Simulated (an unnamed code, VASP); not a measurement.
# WSeS in two plane-wave programs, part 2 of 2

Aim: how closely do two programs agree when they are given the same cell, functional and k mesh? Of the first pair: The structure shown is the start of the unnamed-code relaxation below; VASP solves that cell, so the two are compared at the walk's first step.

VASP 6.6.1 and the unnamed code.

So far: The starting structure; the unnamed code: relaxation, PBE; VASP: single point, PBE, start cell, pair 1.

## Step 3: VASP: single point, PBE, start cell, pair 1 (continued)

Level of this step: PBE, no spin polarisation; plane waves and PAW (W, Se, S) (VASP).

Numbers of over 12 decimals in the logs are rounded to 6 here.

From OUTCAR (step 3):

```text
ion  position               nearest neighbor table
   1  0.667  0.333  0.316-   2 2.50   3 2.50   2 2.50   3 2.50   2 2.50   3 2.50
   2  0.000  0.000  0.369-   1 2.50   1 2.50   1 2.50
   3  0.000  0.000  0.262-   1 2.50   1 2.50   1 2.50

  LATTYP: Found a hexagonal cell.
 ALAT       =     3.2990470000
 C/A-ratio  =     9.1736249893

 Subroutine GETGRP returns: Found  6 space group operations
 (whereof  6 operations were pure point group operations)

The static configuration has the point symmetry C_3v.

 Found     12 irreducible k-points:

   k-points           NKPTS =     12   k-points in BZ     NKDIM =     12   number of bands    NBANDS=     15

   dimension x,y,z NGX =    28 NGY =   28 NGZ =  240
   dimension x,y,z NGXF=    56 NGYF=   56 NGZF=  480

   ENCUT  =  520.0 eV  38.22 Ry    6.18 a.u.   6.13  6.13 56.27*2*pi/ulx,y,z

   NELECT =      18.0000    total number of electrons

 k-points in reciprocal lattice and weights: Automatic mesh
   0.00000000  0.00000000  0.00000000       0.012
   0.11111111 -0.00000000  0.00000000       0.074
   0.22222222  0.00000000  0.00000000       0.074
   0.33333333  0.00000000  0.00000000       0.074
   0.44444444  0.00000000  0.00000000       0.074
   0.11111111  0.11111111  0.00000000       0.074
   0.22222222  0.11111111  0.00000000       0.148
   0.33333333  0.11111111  0.00000000       0.148
   0.44444444  0.11111111  0.00000000       0.074
   0.22222222  0.22222222  0.00000000       0.074
   0.33333333  0.22222222  0.00000000       0.148
   0.33333333  0.33333333  0.00000000       0.025

 dipolmoment           0.000000      0.000000     -0.030998 electrons x Angstroem

 average (electrostatic) potential at core
       1 -49.1513       2 -61.5538       3 -94.7044

 E-fermi :  -2.5533

 k-point     1 :       0.0000    0.0000    0.0000
  band No.  band energies     occupation
    ...
      5      -5.9186      2.00000
      6      -5.2559      2.00000
      7      -4.7787      2.00000
      8      -4.7787      2.00000
      9      -3.3768      2.00000
     10      -0.7836      0.00000
     11      -0.7836      0.00000
     12      -0.0495      0.00000
     13      -0.0495      0.00000
     14       1.1281      0.00000
    ...

 k-point     2 :       0.1111   -0.0000    0.0000
  band No.  band energies     occupation
    ...
      5      -5.7993      2.00000
      6      -5.7474      2.00000
      7      -5.0574      2.00000
      8      -4.5714      2.00000
      9      -3.4904      2.00000
     10      -1.0037      0.00000
     11      -0.7325      0.00000
     12      -0.5454      0.00000
     13       0.0208      0.00000
     14       1.5882      0.00000
    ...

 k-point     3 :       0.2222    0.0000    0.0000
  band No.  band energies     occupation
    ...
      5      -6.6463      2.00000
      6      -5.6290      2.00000
      7      -5.3006      2.00000
      8      -4.7649      2.00000
      9      -3.9654      2.00000
     10      -1.1929      0.00000
     11      -0.9317      0.00000
     12      -0.5774      0.00000
     13       0.4734      0.00000
     14       2.2638      0.00000
    ...

  Total       -1.3774832     -1.3774837     -0.3706206      0.0000002      0.0000000      0.0000000
  in kB       -7.7367701     -7.7367728     -2.0816269      0.0000014      0.0000000      0.0000000
  external PRESSURE =      -5.8517233 kB  Pullay stress =       0.0000000 kB

  energy-cutoff  :      520.00
  volume of cell :      285.26
      direct lattice vectors                 reciprocal lattice vectors
     3.299047000  0.000000000  0.000000000     0.303117840  0.175005189  0.000000000
    -1.649524000  2.857059000  0.000000000     0.000000000  0.350010273  0.000000000
     0.000000000  0.000000000 30.264220000     0.000000000  0.000000000  0.033042319

 POSITION                                       TOTAL-FORCE (eV/Angst)
 -----------------------------------------------------------------------------------
      1.64952      0.95235      9.55946        -0.000000      0.000000     -2.511488
      0.00000      0.00000     11.17552         0.000000      0.000000      1.146644
      0.00000      0.00000      7.94341         0.000000     -0.000000      1.364844
 -----------------------------------------------------------------------------------
    total drift:                               -0.000008     -0.000001      0.000078

  FREE ENERGIE OF THE ION-ELECTRON SYSTEM (eV)
  ---------------------------------------------------
  free  energy   TOTEN  =       -22.5348519036 eV

  energy  without entropy=      -22.5348518798  energy(sigma->0) =      -22.53485189

 vacuum level on the upper side and lower side of the slab         1.862         2.457

 total charge
# of ion       s       p       d       tot
------------------------------------------
    1        0.535   0.623   4.131   5.289
    2        1.473   2.380   0.075   3.928
    3        1.360   2.307   0.000   3.666
--------------------------------------------------
tot          3.368   5.310   4.206  12.884

[... 3 further parts left out ...]
```

## Step 4: Comparison

Known differences besides the potentials themselves: the unnamed code cuts the interaction across the vacuum, VASP repeats the sheet with a dipole correction (LDIPOL); the data sets hold 36 valence electrons in the unnamed code (on its default PAW (the set named soft_2) files) and 18 in VASP; the cutoff is 420 eV in the unnamed code and 520 eV in VASP. Total energies have different zeros and are not compared.

Forces (eV/Å; atoms numbered as in POSCAR):

```csv
atom,"unnamed code x, y, z","VASP x, y, z"
W1,"0.000, 0.000, -2.492","0.000, 0.000, -2.511"
Se2,"0.000, 0.000, 1.198","0.000, 0.000, 1.147"
S3,"0.000, 0.000, 1.295","0.000, 0.000, 1.365"
```

The forces differ by 30 meV/Å r.m.s., which is 2.9 % of the r.m.s. force of 1.027 eV/Å (both taken over all components). Where the cell holds vacuum, a pressure given here is an average over it and none of the material.

## Step 5: unnamed code: relaxation, PBE

This run makes the geometry at which the two programs are then compared.

The structure compared here is the end of the unnamed-code relaxation.

This is the run of step 2 again, met here at its other cell.

## Step 6: VASP: single point, PBE, relaxed cell, pair 2

The same cell, functional, mesh and smearing now go to VASP, with its own data sets.

The input, INCAR:

```
SYSTEM = WSeS
PREC = Accurate
ENCUT = 520
EDIFF = 1E-06
NELM = 120
ISMEAR = -1
SIGMA = 0.05
LREAL = .FALSE.
ALGO = Normal
GGA = PE
NBANDS = 15
LASPH = .TRUE.
LORBIT = 11
LWAVE = .FALSE.
LCHARG = .FALSE.
ISIF = 2
LDIPOL = .TRUE.
IDIPOL = 3
DIPOL = 0.5 0.5 0.316
LVHAR = .TRUE.
GGA_COMPAT = .FALSE.
EFERMI = MIDGAP
NELMDL = -8
KPAR = 2
```

The input, POSCAR:

```
WSeS
1.0
    3.2517451307      0.0000000000      0.0000000000
   -1.6258725654      2.8160938898      0.0000000000
    0.0000000000      0.0000000000     30.2642204952
W Se S
1 1 1
Direct
    0.6666666667      0.3333333333      0.3139329017
    0.0000000000      0.0000000000      0.3705404012
    0.0000000000      0.0000000000      0.2631270305
```

The input, KPOINTS:

```
Automatic mesh
0
Gamma
9 9 1
0 0 0
```

Potentials, in the order of the species: W, Se and S (PBE family, release 64).

Command:

```
mpirun -np 2 vasp_std
```

The log of the run:

```text
[... set-up lines as in an earlier step ...]
 entering main loop
       N       E                     dE             d eps       ncg     rms          rms(c)
DAV:   1     0.138829736695E+03    0.13883E+03   -0.55496E+03   360   0.834E+02
DAV:   2    -0.612851033301E+01   -0.14496E+03   -0.13550E+03   623   0.158E+02
DAV:   3    -0.235872841708E+02   -0.17459E+02   -0.17325E+02   514   0.698E+01
DAV:   4    -0.239592792741E+02   -0.37200E+00   -0.36926E+00   517   0.126E+01
[...]
DAV:  25    -0.226692758050E+02   -0.29880E-05   -0.56214E-08   348   0.654E-04    0.295E-04
DAV:  26    -0.226692780944E+02   -0.22894E-05   -0.68582E-08   362   0.671E-04    0.271E-04
DAV:  27    -0.226692790641E+02   -0.96967E-06   -0.16236E-08   369   0.451E-04
   1 F= -.22669279E+02 E0= -.22669279E+02  d E =-.492338E-08
```

From OUTCAR (step 6):

```text
  Total       -0.1970462     -0.1970462     -0.2154422      0.0000000      0.0000000     -0.0000000
  in kB       -1.1391618     -1.1391618     -1.2455127      0.0000000      0.0000000     -0.0000000
  external PRESSURE =      -1.1746121 kB  Pullay stress =       0.0000000 kB

 POSITION                                       TOTAL-FORCE (eV/Angst)
 -----------------------------------------------------------------------------------
      1.62587      0.93870      9.50093        -0.000000      0.000000     -0.025134
      0.00000      0.00000     11.21412         0.000000     -0.000000     -0.048900
      0.00000      0.00000      7.96333        -0.000000      0.000000      0.074034
 -----------------------------------------------------------------------------------
    total drift:                                0.000000      0.000000      0.000037

  FREE ENERGIE OF THE ION-ELECTRON SYSTEM (eV)
  ---------------------------------------------------
  free  energy   TOTEN  =       -22.6692790641 eV

  energy  without entropy=      -22.6692790592  energy(sigma->0) =      -22.66927906

[... 1 part as in an earlier step ...]

[... 2 further parts left out ...]
[key lines of the parts left out:]
E-fermi :  -2.3620
```

## Step 7: Differences

What differs besides the data sets and the points named for the pairs above, as far as they apply: the data sets hold 36 valence electrons in the unnamed code (on its default PAW (the set named soft_2) files) and 18 in VASP. Total energies have different zeros and are not compared.

The two programs side by side:

| quantity | unnamed code | VASP | difference |
| --- | --- | --- | --- |
| gap on the k mesh (eV) | 1.700 | 1.689 | +0.011 |

Forces (eV/Å; atoms numbered as in POSCAR):

| atom | unnamed code x, y, z | VASP x, y, z |
| --- | --- | --- |
| W1 | 0.000, 0.000, -0.006 | 0.000, 0.000, -0.025 |
| Se2 | 0.000, 0.000, -0.002 | 0.000, 0.000, -0.049 |
| S3 | 0.000, 0.000, 0.008 | 0.000, 0.000, 0.074 |

The forces differ by 28 meV/Å r.m.s., where the r.m.s. force is 0.003 eV/Å in the unnamed code and 0.031 eV/Å in VASP: the atoms lie near their places of rest in the unnamed code, so a percentage would say little (all taken over all components). A gap on the mesh is an upper bound, since the band edges may lie between its points; neither run holds spin-orbit coupling, which can move the band edges of a compound of W. Where the cell holds vacuum, a pressure given here is an average over it and none of the material.

## Step 8: Outcome

```yaml
r_m_s_force_difference_single_point_pbe_start_cell_pair_1: 2.9 % of the r.m.s. force
r_m_s_force_difference_single_point_pbe_relaxed_cell_pair_2: 28 meV/Å
```

In words: The r.m.s. force difference is 28 meV/Å (single point, PBE, relaxed cell, pair 2), beyond the 12 meV/Å picked in this series as the mark of a large difference. The data sets hold unlike numbers of valence electrons (36 in the unnamed code and 18 in VASP), so part of the differences may come from the potentials. What causes the difference of the single point, PBE, relaxed cell, pair 2 pair stays open here. How closely two codes agree says nothing of how well the functional describes the real material.

[Lines on the potential files, build, host, timing and source positions are cut from VASP's logs without a mark.]

[Logs are printed without paths, hosts, clocks, repeated set-up lines and the standing remarks that a program may print on its own settings, such as how far it seeks lower states.]

[Hosts, paths, dates, database ids (printed as entryN), source tags and the programs' standing remarks are cut or masked in the printed files.]

[VASP runs that did not converge can be left out without a line of their own.]
